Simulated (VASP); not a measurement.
# GaCl6 (a cell with a defect) in VASP: further runs

Runs on GaCl6 (a cell with a defect). Level: PBE. Tasks: single point.

All numbers are computed with VASP 6.6.1; they aren't measurements. Logs are shortened: lines on timing, memory, paths and dates and some standing lists are left out, and cuts for length are marked.

### Step 1. Starting point

The cell holds a defect, 7 atoms: a = 6.798 Å, b = 6.831 Å, c = 6.871 Å, α = 118.63°, β = 60.35°, γ = 119.84°.

### Step 2. Single point, PBE

File INCAR:

```
SYSTEM = GaCl6
ALGO = Normal
EDIFF = 1E-7
ENCUT = 520
GGA = PE
ISIF = 2
ISMEAR = -1
LASPH = .True.
LCHARG = .False.
LREAL = .False.
LWAVE = .False.
NBANDS = 36
NELM = 80
PREC = Accurate
SIGMA = 0.1
```

File KPOINTS:

```
k-points
0
Gamma
  3 3 3
  0 0 0
```

File POSCAR:

```
GaCl6
1.0
    0.0000000000      6.7984900000      0.0000000000
    5.9247520000     -3.3992450000      0.0000000000
   -1.8456880000      3.3992450000     -5.6787080000
Cl Ga
6 1
Direct
    0.9507191376      0.1755021075     -0.1203678724
    0.3588040388      0.2268891769      0.2048635006
    0.3807290153     -0.1084856744      0.3666244153
    0.4603645942      0.7471697341      0.6730879630
    0.1852725980      0.5925062846      0.1785858685
    0.6842915432      0.3256225673      0.6372252280
    0.6216610934      0.1299058584      0.8498066814
```

Potentials or basis: VASP PAW PBE potentials, release 64 (Cl, Ga_d).

The run is started by

```bash
cat potpaw_PBE.64/Cl/POTCAR potpaw_PBE.64/Ga_d/POTCAR > POTCAR
mpirun -np 1 vasp_std > vasp.out
```

OUTCAR:

```text
SYSTEM = GaCl6
   EDIFF = 1E-7
   ENCUT = 520
   GGA = PE
   ISIF = 2
   ISMEAR = -1
   LASPH = .True.
   LREAL = .False.
   NELM = 80
   PREC = Accurate

 ion  position               nearest neighbor table
   1  0.951  0.176  0.880-   7 2.20
   2  0.359  0.227  0.205-   7 2.21
   3  0.381  0.892  0.367-   5 2.02
   4  0.460  0.747  0.673-   7 2.22
   5  0.185  0.593  0.179-   3 2.02
   6  0.684  0.326  0.637-   7 2.19
   7  0.622  0.130  0.850-   6 2.19   1 2.20   2 2.21   4 2.22

  LATTYP: Found a base centered monoclinic cell.
 ALAT       =    11.8495040000
 B/A-ratio  =     0.5737362509
 C/A-ratio  =     0.5900573792
 COS(beta)  =    -0.5833995658

  Lattice vectors:

 A1 = (  -5.9247520000,  -3.3992450000,   0.0000000000)
 A2 = (  -5.9247520000,   3.3992450000,   0.0000000000)
 A3 = (   4.0790640000,   0.0000000000,  -5.6787080000)

Analysis of symmetry for initial positions (statically):
=====================================================================
 Subroutine PRICEL returns:
 Original cell was already a primitive cell.

 Routine SETGRP: Setting up the symmetry group for a
 base centered monoclinic supercell.

 Subroutine GETGRP returns: Found  1 space group operations
 (whereof  1 operations were pure point group operations)
 out of a pool of  4 trial point group operations.

The static configuration has the point symmetry C_1 .

Analysis of symmetry for dynamics (positions and initial velocities):
=====================================================================
 Subroutine PRICEL returns:
 Original cell was already a primitive cell.

 Routine SETGRP: Setting up the symmetry group for a
 base centered monoclinic supercell.

 Subroutine GETGRP returns: Found  1 space group operations
 (whereof  1 operations were pure point group operations)
 out of a pool of  4 trial point group operations.

The dynamic configuration has the point symmetry C_1 .

 Subroutine INISYM returns: Found  1 space group operations
 (whereof  1 operations are pure point group operations),
 and found     1 'primitive' translations

----------------------------------------------------------------------------------------

                                     Primitive cell

  volume of cell :     228.7348

  direct lattice vectors                    reciprocal lattice vectors
     0.000000000  6.798490000  0.000000000     0.084391718  0.147091486  0.060619285
     5.924752000 -3.399245000  0.000000000     0.168783436  0.000000000 -0.054857824
    -1.845688000  3.399245000 -5.678708000     0.000000000  0.000000000 -0.176096394

  length of vectors
     6.798490000  6.830633414  6.870891886     0.180090436  0.177474587  0.176096394

  position of ions in fractional coordinates (direct lattice)
     0.950719138  0.175502108  0.879632128
     0.358804039  0.226889177  0.204863501
     0.380729015  0.891514326  0.366624415
     0.460364594  0.747169734  0.673087963
     0.185272598  0.592506285  0.178585869
     0.684291543  0.325622567  0.637225228
     0.621661093  0.129905858  0.849806681

  ion indices of the primitive-cell ions
   primitive index   ion index
                 1           1
                 2           2
                 3           3
                 4           4
                 5           5
                 6           6
                 7           7

----------------------------------------------------------------------------------------

 KPOINTS: k-points

Automatic generation of k-mesh.
 Grid dimensions read from file:
 generate k-points for:    3    3    3

 Generating k-lattice:

  Cartesian coordinates                     Fractional coordinates (reciprocal lattice)
     0.028130573  0.049030495  0.020206428     0.333333333  0.000000000  0.000000000
     0.056261145  0.000000000 -0.018285941     0.000000000  0.333333333  0.000000000
     0.000000000  0.000000000 -0.058698798     0.000000000  0.000000000  0.333333333

  Length of vectors
     0.060030145  0.059158196  0.058698798

  Shift w.r.t. Gamma in fractional coordinates (k-lattice)
     0.000000000  0.000000000  0.000000000

 Subroutine IBZKPT returns following result:
 ===========================================

 Found     14 irreducible k-points:

 Following reciprocal coordinates:
            Coordinates               Weight
  0.000000  0.000000  0.000000      1.000000
  0.333333 -0.000000  0.000000      2.000000
  0.333333 -0.333333  0.333333      2.000000
  0.000000  0.333333 -0.000000      2.000000
  0.333333  0.333333 -0.000000      2.000000
  0.333333  0.333333  0.333333      2.000000
 -0.333333  0.333333 -0.000000      2.000000
 -0.333333  0.000000 -0.333333      2.000000
  0.000000  0.000000  0.333333      2.000000
 -0.333333  0.000000  0.333333      2.000000
 -0.333333  0.333333  0.333333      2.000000
  0.000000  0.333333  0.333333      2.000000
  0.000000 -0.333333  0.333333      2.000000
 -0.333333 -0.333333  0.333333      2.000000
   k-points           NKPTS =     14   k-points in BZ     NKDIM =     14   number of bands    NBANDS=     36
   number of dos      NEDOS =    301   number of ions     NIONS =      7
   total plane-waves  NPLWV = 157464
   dimension x,y,z NGX =    54 NGY =   54 NGZ =   54
   dimension x,y,z NGXF=   108 NGYF=  108 NGZF=  108
   ions per type =               6   1
   NGX,Y,Z   is equivalent  to a cutoff of  13.20, 13.14, 13.07 a.u.
   NGXF,Y,Z  is equivalent  to a cutoff of  26.41, 26.29, 26.13 a.u.
 SYSTEM =  GaCl6
   PREC   = accura    normal or accurate (medium, high low for compatibility)
   ISTART =      0    job   : 0-new  1-cont  2-samecut
   ICHARG =      2    charge: 1-file 2-atom 10-const
   ISPIN  =      1    spin polarized calculation?
   LNONCOLLINEAR =      F non collinear calculations
   LSORBIT =      F    spin-orbit coupling
   LASPH  =      T    aspherical Exc in radial PAW
   ENCUT  =  520.0 eV  38.22 Ry    6.18 a.u.  12.64 12.70 12.78*2*pi/ulx,y,z
   NELM   =     80;   NELMIN=  2; NELMDL= -5     # of ELM steps
   EDIFF  = 0.1E-06   stopping-criterion for ELM
   LREAL  =      F    real-space projection
   EDIFFG = 0.1E-05   stopping-criterion for IOM
   NSW    =      0    number of steps for IOM
   IBRION =     -1    ionic relax: 0-MD 1-quasi-New 2-CG
   NFREE  =      0    steps in history (QN), initial steepest desc. (CG)
   ISIF   =      2    stress and relaxation
   ISYM   =      2    0-nonsym 1-usesym 2-fastsym
   POTIM  = 0.5000    time-step for ionic-motion
   TEBEG  =    0.0;   TEEND  =   0.0 temperature during run
   PSTRESS=    0.0 pullay stress
   NELECT =      55.0000    total number of electrons
   NUPDOWN=      -1.0000    fix difference up-down
   EMIN   =  10.00;   EMAX   =-10.00  energy-range for DOS
   EFERMI =   0.00;   METHOD = LEGACY
   ISMEAR =    -1;   SIGMA  =   0.10  broadening in eV -4-tet -1-fermi 0-gaus
   EFERMI_NEDOS =   21; number of points for ismear=-14 and -15
   IALGO  =     38    algorithm
   IMIX   =      4    mixing-type and parameters
     AMIX     =   0.40;   BMIX     =  1.00
     AMIX_MAG =   1.60;   BMIX_MAG =  1.00
  volume/ion in A,a.u.               =      32.68       220.51
  Fermi-wavevector in a.u.,A,eV,Ry     =   1.018009  1.923758 14.100297  1.036343
  Thomas-Fermi vector in A             =   2.151442
   LORBIT       =      0    0 simple, 1 ext, 2 COOP (PROOUT), +10 PAW based schemes
   GGA     = PE    functional components
   LHFCALC =     F    Hartree Fock is set to
   AEXX    =    0.0000 exact exchange contribution
   IVDW    =     0    specifies the selected vdW correction
   LEPSILON=     F    determine dielectric tensor
   LRPA    =     F    only Hartree local field effects (RPA)
 non-spin polarized calculation
  energy-cutoff  :      520.00
  volume of cell :      228.73
 maximum number of plane-waves:      6175
 NGX is ok and might be reduce to    50
   NGX = 25   NGY = 25   NGZ = 25

 number of electron      54.9999997 magnetization

 Free energy of the ion-electron system (eV)
  ---------------------------------------------------
  ext. energy  EPLUGINS =         0.00000000
  ---------------------------------------------------
  free energy    TOTEN  =       -17.81812838 eV

  energy without entropy =      -17.67874275  energy(sigma->0) =      -17.74843556

 E-fermi :  -1.5834     XC(G=0):  -7.1328

 val. band max:       -1.6205801325   @ k =   0.3333   0.3333  -0.0000
 cond. band min:      -1.5108046064   @ k =   0.3333   0.3333   0.3333
 fundamental gap:      0.1097755260
 Fermi energy:        -1.5833763899

 k-point     1 :       0.0000    0.0000    0.0000
  band No.  band energies     occupation
      1     -18.4279      2.00000
      2     -15.6082      2.00000
      3     -15.5988      2.00000
      4     -15.5680      2.00000
      5     -15.4600      2.00000
      6     -14.8566      2.00000
[... 28 lines left out ...]
     35       7.6528      0.00000
     36       8.0340      0.00000

 k-point     2 :       0.3333   -0.0000    0.0000
  band No.  band energies     occupation
      1     -18.4246      2.00000
      2     -15.6148      2.00000
      3     -15.5963      2.00000
      4     -15.5627      2.00000
      5     -15.4753      2.00000
      6     -14.8572      2.00000
[... 28 lines left out ...]
     35       7.3517      0.00000
     36       7.7886      0.00000

 k-point     3 :       0.3333   -0.3333    0.3333
  band No.  band energies     occupation
      1     -18.4221      2.00000
      2     -15.6270      2.00000
      3     -15.6011      2.00000
      4     -15.5663      2.00000
      5     -15.4541      2.00000
      6     -14.8567      2.00000
[... 28 lines left out ...]
     35       7.2223      0.00000
     36       7.9885      0.00000
[... 352 lines left out ...]
 k-point    13 :       0.0000   -0.3333    0.3333
  band No.  band energies     occupation
      1     -18.4201      2.00000
      2     -15.6227      2.00000
      3     -15.6186      2.00000
      4     -15.5733      2.00000
      5     -15.4265      2.00000
      6     -14.8564      2.00000
[... 28 lines left out ...]
     35       7.3024      0.00000
     36       7.5162      0.00000

 k-point    14 :      -0.3333   -0.3333    0.3333
  band No.  band energies     occupation
      1     -18.4195      2.00000
      2     -15.6295      2.00000
      3     -15.6081      2.00000
      4     -15.5685      2.00000
      5     -15.4441      2.00000
      6     -14.8568      2.00000
[... 28 lines left out ...]
     35       7.0424      0.00000
     36       7.7082      0.00000

------------------------ aborting loop because EDIFF is reached ----------------------------------------

  FORCE on cell =-STRESS in cart. coord.  units (eV):
  Direction    XX          YY          ZZ          XY          YZ          ZX
  --------------------------------------------------------------------------------------
  -------------------------------------------------------------------------------------
  Total        0.7116055      0.1353414      0.5738564     -0.4566421      0.2549241      0.1837446
  in kB        4.9844551      0.9480018      4.0195889     -3.1985589      1.7856209      1.2870427
  external PRESSURE =       3.3173486 kB  Pullay stress =       0.0000000 kB

 VOLUME and BASIS-vectors are now :
 -----------------------------------------------------------------------------
  energy-cutoff  :      520.00
  volume of cell :      228.73
      direct lattice vectors                 reciprocal lattice vectors
     0.000000000  6.798490000  0.000000000     0.084391718  0.147091486  0.060619285
     5.924752000 -3.399245000  0.000000000     0.168783436  0.000000000 -0.054857824
    -1.845688000  3.399245000 -5.678708000     0.000000000  0.000000000 -0.176096394

 POSITION                                       TOTAL-FORCE (eV/Angst)
 -----------------------------------------------------------------------------------
     -0.58372      8.85696     -4.99517        -0.005758     -0.016365      0.000192
      0.96615      2.36445     -1.16336         0.010640      0.005186      0.013195
      4.60533      0.80415     -2.08195        -0.143233     -0.079465      0.092835
      3.18449      2.87796     -3.82227         0.018371     -0.004779     -0.007700
      3.18084     -0.14744     -1.01414         0.130833      0.089777     -0.100558
      0.75311      5.71136     -3.61862        -0.001489      0.010019     -0.014078
     -0.79882      6.67348     -4.82580        -0.009364     -0.004374      0.016114
 -----------------------------------------------------------------------------------
    total drift:                               -0.000592     -0.000122      0.000035

  FREE ENERGIE OF THE ION-ELECTRON SYSTEM (eV)
  ---------------------------------------------------
  free  energy   TOTEN  =       -17.8181283772 eV

  energy  without entropy=      -17.6787427467  energy(sigma->0) =      -17.74843556
```

It took 3.9 min on 1 thread of AMD EPYC 7R43 (Zen 3), shared host; peak memory 0.36 GiB.

What came out:

| Property | Result |
| --- | --- |
| Free energy | -17.8181 eV |
| Pressure | 0.3 GPa |
| Largest force | 0.188 eV/Å |
| Band gap on the k mesh | none (metal or under the smearing width) |

Forces in eV/Å, atoms in the order of the input:
```
Cl  -0.006 -0.016  0.000
Cl   0.011  0.005  0.013
Cl  -0.143 -0.079  0.093
Cl   0.018 -0.005 -0.008
Cl   0.131  0.090 -0.101
Cl  -0.001  0.010 -0.014
Ga  -0.009 -0.004  0.016
```

Caveat: the k mesh is coarse (spacing up to 0.38 Å⁻¹), so the values aren't converged; an odd number of electrons without spin polarisation forces a metal; a magnetic or distorted state may lie lower.

(Part 1 of 2 ends here.)
